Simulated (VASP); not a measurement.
# FeAs (Westerveldite) with PBEsol + U: from relaxation to properties, part 6 of 9

How well does PBEsol + U reproduce what experiment finds for FeAs (Westerveldite)? The cell is relaxed first, and properties follow on it. The start is a cell from a database of measured crystal structures.

VASP 6.6.1; PBEsol, DFT+U (Fe d 3 eV), spin-polarised from a ferromagnetic start; plane waves and PAW (Fe, As).

Still holding for the runs below: The magnetic state follows from one typed start and may not be the lowest. Experiment finds antiferromagnetic order in this phase (below 69.6 K, arxiv:1012.5311), so this ferromagnetic run describes another state. A U on the itinerant d states of such a compound is hard to justify; it moves the bands at the Fermi level and favours large moments.

So far, moment of the cell, from the last line of the log (μB): step 2 (full relaxation (PBEsol + U)) 10.5; step 3 (second relaxation) 10.1; step 4 (density, ELF and potential (PBEsol + U)) 10.1. The relaxed cell has a, b, c = 5.786, 3.377, 5.971 Å (conventional setting).

The database entry behind the starting cell differs from later determinations by our own check (old inner coordinates), so it need not match the best structure at ambient conditions.

## 6. Density of states (PBEsol + U)

A density of states needs more k-points than a total energy; ISMEAR = -5 takes tetrahedra, and LORBIT projects the states on the PAW spheres. The mesh is finer than in the run before.

Contents of INCAR:

```
SYSTEM = FeAs
PREC = Accurate
ENCUT = 400
EDIFF = 1E-06
NELM = 100
ISMEAR = -5
SIGMA = 0.05
LREAL = .FALSE.
ALGO = Normal
GGA = PS
NBANDS = 57
ISPIN = 2
MAGMOM = 2.728 2.728 2.728 2.728 -0.107 -0.107 -0.107 -0.107
LDAU = .TRUE.
LDAUTYPE = 2
LDAUL = 2 -1
LDAUU = 3 0
LDAUJ = 0 0
LDAUPRINT = 1
LASPH = .TRUE.
LMAXMIX = 4
LORBIT = 11
LWAVE = .FALSE.
LCHARG = .FALSE.
KPAR = 4
NEDOS = 2001
```

Contents of POSCAR:

```
FeAs
1.0
    5.7857844362      0.0000000000      0.0000000000
    0.0000000000      3.3769213694      0.0000000000
    0.0000000000      0.0000000000      5.9710901298
Fe As
4 4
Direct
    0.9899898617      0.7500000000      0.1777621691
    0.0100101383      0.2500000000      0.8222378309
    0.5100101383      0.2500000000      0.6777621691
    0.4899898617      0.7500000000      0.3222378309
    0.8141077932      0.7500000000      0.5824691425
    0.1858922068      0.2500000000      0.4175308575
    0.6858922068      0.2500000000      0.0824691425
    0.3141077932      0.7500000000      0.9175308575
```

Contents of KPOINTS:

```
Automatic mesh
0
Gamma
5 8 5
0 0 0
```

Potentials, in the order of the species: Fe and As (PBE family, release 64).

Started as:

```
> mpirun -np 4 vasp_std
```

What it wrote:

```text
[... set-up lines as in an earlier step ...]
 entering main loop
       N       E                     dE             d eps       ncg     rms          rms(c)
DAV:   1     0.348943529704E+03    0.34894E+03   -0.16314E+04 10260   0.780E+02
DAV:   2    -0.153947808126E+02   -0.36434E+03   -0.32962E+03 10374   0.221E+02
DAV:   3    -0.507131521885E+02   -0.35318E+02   -0.32268E+02 11947   0.784E+01
DAV:   4    -0.517426311272E+02   -0.10295E+01   -0.10222E+01 12270   0.139E+01
DAV:   5    -0.517545613567E+02   -0.11930E-01   -0.11935E-01 11840   0.136E+00    0.273E+01
DAV:   6    -0.552221061724E+02   -0.34675E+01   -0.37210E+01 12756   0.799E+01    0.351E+01
DAV:   7    -0.469899187337E+02    0.82322E+01   -0.16160E+01 12752   0.536E+01    0.872E+00
DAV:   8    -0.473298934308E+02   -0.33997E+00   -0.12852E+00 14142   0.511E+00    0.553E+00
DAV:   9    -0.473194391548E+02    0.10454E-01   -0.31420E-01 13304   0.484E+00    0.204E+00
DAV:  10    -0.473427380834E+02   -0.23299E-01   -0.10576E-01 14149   0.170E+00    0.993E-01
DAV:  11    -0.473630487861E+02   -0.20311E-01   -0.60682E-02 13555   0.139E+00    0.555E-01
DAV:  12    -0.473690075638E+02   -0.59588E-02   -0.12315E-02 13710   0.612E-01    0.348E-01
DAV:  13    -0.473725359998E+02   -0.35284E-02   -0.90918E-03 14272   0.408E-01    0.174E-01
DAV:  14    -0.473730220632E+02   -0.48606E-03   -0.20441E-03 13273   0.229E-01    0.761E-02
DAV:  15    -0.473730426144E+02   -0.20551E-04   -0.25996E-04 12338   0.764E-02    0.469E-02
DAV:  16    -0.473730268584E+02    0.15756E-04   -0.57100E-04 16490   0.632E-02    0.408E-02
DAV:  17    -0.473730364643E+02   -0.96059E-05   -0.12051E-04 15965   0.524E-02    0.371E-02
DAV:  18    -0.473730483234E+02   -0.11859E-04   -0.16743E-04 15597   0.520E-02    0.306E-02
DAV:  19    -0.473730340235E+02    0.14300E-04   -0.50075E-04 15867   0.924E-02    0.187E-02
DAV:  20    -0.473730668319E+02   -0.32808E-04   -0.57340E-05 14325   0.408E-02    0.126E-02
DAV:  21    -0.473730586880E+02    0.81439E-05   -0.22224E-05 11615   0.257E-02    0.945E-03
DAV:  22    -0.473730009853E+02    0.57703E-04   -0.87209E-05 14886   0.452E-02    0.715E-03
DAV:  23    -0.473729814213E+02    0.19564E-04   -0.24704E-05 13658   0.257E-02    0.523E-03
DAV:  24    -0.473729779234E+02    0.34979E-05   -0.51705E-06  8026   0.132E-02    0.366E-03
DAV:  25    -0.473729808092E+02   -0.28858E-05   -0.40148E-06  7465   0.122E-02    0.209E-03
DAV:  26    -0.473729908749E+02   -0.10066E-04   -0.17488E-06  6354   0.889E-03    0.125E-03
DAV:  27    -0.473729963594E+02   -0.54844E-05   -0.63962E-07  5284   0.448E-03    0.862E-04
DAV:  28    -0.473729979123E+02   -0.15529E-05   -0.27145E-07  5273   0.226E-03    0.417E-04
DAV:  29    -0.473729992404E+02   -0.13282E-05   -0.49292E-08  5265   0.106E-03    0.311E-04
DAV:  30    -0.473729981507E+02    0.10897E-05   -0.35124E-08  5259   0.145E-03    0.161E-04
DAV:  31    -0.473729979075E+02    0.24318E-06   -0.74403E-09  5257   0.549E-04
   1 F= -.47372998E+02 E0= -.47372998E+02  d E =0.000000E+00  mag=    10.2957
 -----------------------------------------------------------------------------
|                                                                             |
|           W    W    AA    RRRRR   N    N  II  N    N   GGGG   !!!           |
|           W    W   A  A   R    R  NN   N  II  NN   N  G    G  !!!           |
|           W    W  A    A  R    R  N N  N  II  N N  N  G       !!!           |
|           W WW W  AAAAAA  RRRRR   N  N N  II  N  N N  G  GGG   !            |
|           WW  WW  A    A  R   R   N   NN  II  N   NN  G    G                |
|           W    W  A    A  R    R  N    N  II  N    N   GGGG   !!!           |
|                                                                             |
|     Tetrahedron method does not include variations of the Fermi             |
|     occupations, so forces and stress will be inaccurate. We suggest        |
|     using a different smearing scheme ISMEAR = 1 or 2 for metals in         |
|     relaxations.                                                            |
|                                                                             |
 -----------------------------------------------------------------------------
```

Wall time 3.6 min (4 MPI ranks of AMD EPYC 9R14 (Zen 4), shared host); peak memory 1.5 GiB; 14 min of CPU time.

Parts of OUTCAR (step 6):

```text
   k-points           NKPTS =     45   k-points in BZ     NKDIM =     45   number of bands    NBANDS=     57

   NELECT =      52.0000    total number of electrons

atom =   1  type =  1  l = 2

 onsite density matrix

spin component  1

  0.8782 -0.0073  0.0000  0.0000 -0.0000
 -0.0073  0.9026 -0.0000 -0.0000 -0.0000
  0.0000 -0.0000  0.9227  0.0129 -0.0022
  0.0000 -0.0000  0.0129  0.9055  0.0114
 -0.0000 -0.0000 -0.0022  0.0114  0.9310

spin component  2

  0.5854 -0.1574  0.0000 -0.0000  0.0000
 -0.1574  0.5551  0.0000  0.0000 -0.0000
  0.0000  0.0000  0.2194 -0.0133 -0.0628
 -0.0000  0.0000 -0.0133  0.2384  0.0150
  0.0000 -0.0000 -0.0628  0.0150  0.2073

 occupancies and eigenvectors

  o =  0.1502  v =  0.0000  0.0000  0.0000  0.0000  0.0000  0.0000 -0.0000 -0.6693  0.0257 -0.7425      0.0000  0.0000  0.0000  0.0000  0.0000  0.0000  0.0000  0.0000  0.0000  0.0000
  o =  0.2299  v =  0.0000  0.0000  0.0000  0.0000  0.0000  0.0000  0.0000 -0.3080 -0.9191  0.2457      0.0000  0.0000  0.0000  0.0000  0.0000  0.0000  0.0000  0.0000  0.0000  0.0000
  o =  0.2850  v =  0.0000  0.0000  0.0000  0.0000  0.0000  0.0000 -0.0000 -0.6762  0.3932  0.6231      0.0000  0.0000  0.0000  0.0000  0.0000  0.0000  0.0000  0.0000  0.0000  0.0000
  o =  0.4121  v =  0.0000  0.0000  0.0000  0.0000  0.0000  0.6724  0.7401 -0.0000  0.0000 -0.0000      0.0000  0.0000  0.0000  0.0000  0.0000  0.0000  0.0000  0.0000  0.0000  0.0000
  o =  0.7284  v =  0.0000  0.0000  0.0000  0.0000  0.0000 -0.7401  0.6724 -0.0000  0.0000 -0.0000      0.0000  0.0000  0.0000  0.0000  0.0000  0.0000  0.0000  0.0000  0.0000  0.0000
  o =  0.8762  v = -0.9641 -0.2656  0.0000  0.0000 -0.0000  0.0000  0.0000  0.0000  0.0000  0.0000      0.0000  0.0000  0.0000  0.0000  0.0000  0.0000  0.0000  0.0000  0.0000  0.0000
  o =  0.8951  v =  0.0000  0.0000 -0.4238  0.8552 -0.2985  0.0000  0.0000  0.0000  0.0000  0.0000      0.0000  0.0000  0.0000  0.0000  0.0000  0.0000  0.0000  0.0000  0.0000  0.0000
  o =  0.9047  v =  0.2656 -0.9641  0.0000  0.0000 -0.0000  0.0000  0.0000  0.0000  0.0000  0.0000      0.0000  0.0000  0.0000  0.0000  0.0000  0.0000  0.0000  0.0000  0.0000  0.0000
  o =  0.9280  v =  0.0000  0.0000  0.8611  0.2781 -0.4258  0.0000  0.0000  0.0000  0.0000  0.0000      0.0000  0.0000  0.0000  0.0000  0.0000  0.0000  0.0000  0.0000  0.0000  0.0000
  o =  0.9362  v =  0.0000  0.0000  0.2811  0.4374  0.8542  0.0000  0.0000  0.0000  0.0000  0.0000      0.0000  0.0000  0.0000  0.0000  0.0000  0.0000  0.0000  0.0000  0.0000  0.0000

atom =   2  type =  1  l = 2

 onsite density matrix

spin component  1

  0.8782 -0.0073  0.0000  0.0000 -0.0000
 -0.0073  0.9026 -0.0000 -0.0000  0.0000
  0.0000 -0.0000  0.9227  0.0129 -0.0022
  0.0000 -0.0000  0.0129  0.9055  0.0114
 -0.0000  0.0000 -0.0022  0.0114  0.9310

spin component  2

 occupancies and eigenvectors

  o =  0.1502  v =  0.0000  0.0000  0.0000  0.0000  0.0000  0.0000 -0.0000 -0.6693  0.0257 -0.7425      0.0000  0.0000  0.0000  0.0000  0.0000  0.0000  0.0000  0.0000  0.0000  0.0000
  o =  0.2299  v =  0.0000  0.0000  0.0000  0.0000  0.0000  0.0000 -0.0000  0.3080  0.9191 -0.2457      0.0000  0.0000  0.0000  0.0000  0.0000  0.0000  0.0000  0.0000  0.0000  0.0000
  o =  0.2850  v =  0.0000  0.0000  0.0000  0.0000  0.0000  0.0000 -0.0000 -0.6762  0.3932  0.6231      0.0000  0.0000  0.0000  0.0000  0.0000  0.0000  0.0000  0.0000  0.0000  0.0000
  o =  0.4121  v =  0.0000  0.0000  0.0000  0.0000  0.0000  0.6724  0.7401 -0.0000  0.0000 -0.0000      0.0000  0.0000  0.0000  0.0000  0.0000  0.0000  0.0000  0.0000  0.0000  0.0000
  o =  0.7284  v =  0.0000  0.0000  0.0000  0.0000  0.0000 -0.7401  0.6724 -0.0000  0.0000 -0.0000      0.0000  0.0000  0.0000  0.0000  0.0000  0.0000  0.0000  0.0000  0.0000  0.0000
  o =  0.8762  v = -0.9641 -0.2656  0.0000  0.0000 -0.0000  0.0000  0.0000  0.0000  0.0000  0.0000      0.0000  0.0000  0.0000  0.0000  0.0000  0.0000  0.0000  0.0000  0.0000  0.0000
[...]
o =  0.2299  v =  0.0000  0.0000  0.0000  0.0000  0.0000  0.0000 -0.0000 -0.3080  0.9191  0.2457      0.0000  0.0000  0.0000  0.0000  0.0000  0.0000  0.0000  0.0000  0.0000  0.0000
  o =  0.2850  v =  0.0000  0.0000  0.0000  0.0000  0.0000  0.0000 -0.0000 -0.6762 -0.3932  0.6231      0.0000  0.0000  0.0000  0.0000  0.0000  0.0000  0.0000  0.0000  0.0000  0.0000
  o =  0.4121  v =  0.0000  0.0000  0.0000  0.0000  0.0000 -0.6724  0.7401 -0.0000  0.0000 -0.0000      0.0000  0.0000  0.0000  0.0000  0.0000  0.0000  0.0000  0.0000  0.0000  0.0000
  o =  0.7284  v =  0.0000  0.0000  0.0000  0.0000  0.0000 -0.7401 -0.6724  0.0000 -0.0000  0.0000      0.0000  0.0000  0.0000  0.0000  0.0000  0.0000  0.0000  0.0000  0.0000  0.0000
  o =  0.8762  v = -0.9641  0.2656  0.0000  0.0000  0.0000  0.0000  0.0000  0.0000  0.0000  0.0000      0.0000  0.0000  0.0000  0.0000  0.0000  0.0000  0.0000  0.0000  0.0000  0.0000
  o =  0.8951  v =  0.0000  0.0000 -0.4238 -0.8552 -0.2985  0.0000  0.0000  0.0000  0.0000  0.0000      0.0000  0.0000  0.0000  0.0000  0.0000  0.0000  0.0000  0.0000  0.0000  0.0000
  o =  0.9047  v = -0.2656 -0.9641 -0.0000 -0.0000 -0.0000  0.0000  0.0000  0.0000  0.0000  0.0000      0.0000  0.0000  0.0000  0.0000  0.0000  0.0000  0.0000  0.0000  0.0000  0.0000
  o =  0.9280  v =  0.0000  0.0000 -0.8611  0.2781  0.4258  0.0000  0.0000  0.0000  0.0000  0.0000      0.0000  0.0000  0.0000  0.0000  0.0000  0.0000  0.0000  0.0000  0.0000  0.0000
  o =  0.9362  v =  0.0000 -0.0000  0.2811 -0.4374  0.8542  0.0000  0.0000  0.0000  0.0000  0.0000      0.0000  0.0000  0.0000  0.0000  0.0000  0.0000  0.0000  0.0000  0.0000  0.0000

 E-fermi :   6.8522

 spin component 1
 k-point     1 :       0.0000    0.0000    0.0000
  band No.  band energies     occupation
    ...
     26       3.9244      1.00000
     27       4.1055      1.00000
     28       4.7689      1.00000
     29       5.3479      1.00000
     30       5.6974      1.00314
     31       8.5868     -0.01010
     32       8.8067      0.00000
     33       8.9902      0.00000
     34       9.1972      0.00000
     35       9.2770      0.00000
    ...

 k-point     2 :       0.2000    0.0000    0.0000
  band No.  band energies     occupation
    ...
     26       3.8958      1.00000
     27       3.9298      1.00000
     28       5.3244      1.00000
     29       5.7514      1.00000
     30       6.5031      1.00771
     31       7.5803     -0.00624
     32       8.6136      0.00000
     33       8.8772      0.00000
     34       9.0237      0.00000
     35       9.2350      0.00000
    ...

  Total        0.2066268      0.9911710      0.2237628      0.0000000      0.0000000      0.0000000
  in kB        2.8376597     13.6120129      3.0729932      0.0000000      0.0000000      0.0000000
  external PRESSURE =       6.5075553 kB  Pullay stress =       0.0000000 kB

 POSITION                                       TOTAL-FORCE (eV/Angst)
 -----------------------------------------------------------------------------------
      5.72787      2.53269      1.06143        -0.027687      0.000000     -0.001294
      0.05792      0.84423      4.90966         0.027687     -0.000000      0.001294
      2.95081      0.84423      4.04698         0.027687      0.000000     -0.001294
      2.83498      2.53269      1.92411        -0.027687      0.000000      0.001294
      4.71025      2.53269      3.47798         0.008304     -0.000000     -0.020278
      1.07553      0.84423      2.49311        -0.008304     -0.000000      0.020278
      3.96842      0.84423      0.49243        -0.008304     -0.000000     -0.020278
      1.81736      2.53269      5.47866         0.008304     -0.000000      0.020278
 -----------------------------------------------------------------------------------
    total drift:                               -0.000000      0.000000      0.000000

  FREE ENERGIE OF THE ION-ELECTRON SYSTEM (eV)
  ---------------------------------------------------
  free  energy   TOTEN  =       -47.3729979075 eV

  energy  without entropy=      -47.3729979075  energy(sigma->0) =      -47.37299791

 magnetization (x)
# of ion       s       p       d       tot
------------------------------------------
    1        0.020   0.007   2.734   2.761
    2        0.020   0.007   2.734   2.761
    3        0.020   0.007   2.734   2.761
    4        0.020   0.007   2.734   2.761
    5        0.027  -0.121  -0.004  -0.097
    6        0.027  -0.121  -0.004  -0.097
    7        0.027  -0.121  -0.004  -0.097
    8        0.027  -0.121  -0.004  -0.097
--------------------------------------------------
tot          0.191  -0.456  10.919  10.654

[... 7 parts as in an earlier step ...]

[... 14 further parts left out ...]
```

With tetrahedra the forces and stress of a metal are not exact derivatives of the energy.

This step gave:

```yaml
scf_cycles: 31
irreducible_k_points: 45
free_energy_toten: -47.37 eV
fermi_energy: 6.852 eV
pressure: 0.6508 GPa
moment_of_the_cell_from_the_last_line_of_the_log: 10.30 μB
dos_at_the_fermi_level: 5.392 states/eV/cell
```

Spin moment in the PAW sphere by atom:

```tsv
atom	spin moment in the PAW sphere (μB)
Fe1	2.76
Fe2	2.76
Fe3	2.76
Fe4	2.76
As5	-0.10
As6	-0.10
As7	-0.10
As8	-0.10
```

The density of states has structure finer than the step of the table below, so its rows give means over 1 eV, whole bins alone (the curve runs from -12.0 to 3.38 eV). Peaks (eV: height): total down -1.5: 8.55, 1.5: 8.63, 1.8: 9.06, 2.0: 5.51; total up -5.0: 10.1, -4.8: 10.6, -4.4: 9.02, -3.6: 11.2; Fe d up -4.9: 7.44, -4.8: 8.03, -4.2: 7.18, -3.6: 9.59; Fe d down -1.5: 6.04, 0.9: 4.25, 1.5: 7.08, 1.8: 7.28; As p up -5.0: 0.812, 1.3: 0.846, 1.7: 0.979, 2.2: 0.900.

States under -12.0 eV and over 3.4 eV are left out. The density of states by energy, zero at the Fermi level; means over each step; 7 of 12 lines; values in states/eV/cell:

```tsv
energy (eV)	total down	total up	Fe d up	Fe d down	As p up	As p down	Fe p up
-11	2.04	2.02	0.150	0.0781	0.0195	0.0215	0.0778
-10	6.4e-5	0	0	0	0	0	0
-9	0	0	0	0	0	0	0
-8	0	5.0e-4	8.9e-5	0	1.0e-4	0	7.1e-6
-7	0.280	1.42	0.359	0.0189	0.290	0.0729	0.0438
-6	1.90	2.61	1.09	0.149	0.450	0.510	0.0864
-5	1.42	6.73	4.83	0.173	0.544	0.395	0.152
-4	1.82	7.02	5.80	0.307	0.301	0.522	0.119
-3	3.17	5.15	3.98	0.948	0.299	0.838	0.155
-2	3.15	1.54	0.826	1.64	0.220	0.537	0.0900
-1	4.10	1.77	0.712	3.02	0.356	0.249	0.108
0	2.50	1.47	0.467	2.05	0.381	0.0691	0.0966
1	4.35	1.90	0.492	3.65	0.608	0.140	0.116
2	5.21	2.03	0.434	3.93	0.785	0.382	0.104
```

The finer mesh and the other smearing move the Fermi level by -0.00 eV from the 4×6×4 run, a small shift, which tests the Fermi level alone. Of the states within 0.3 eV of the Fermi level, the largest shares in the PAW spheres are Fe d 66 % and As p 10 %. The rest lies in smaller channels or between the spheres.

(Part 6 of 9 ends here.)

[Lines on the potential files, build, host, timing and source positions are cut from VASP's logs without a mark.]

[Logs are printed without paths, hosts, clocks, repeated set-up lines and the standing remarks that a program may print on its own settings, such as how far it seeks lower states.]

[Hosts, paths, dates, database ids (printed as entryN), source tags and the programs' standing remarks are cut or masked in the printed files.]

[A measured line is paired with the nearest computed mode of its activity, which favours agreement.]

[In band tables of VASP the shares of atoms and orbitals are scaled to a sum of 1 inside the atoms' spheres.]
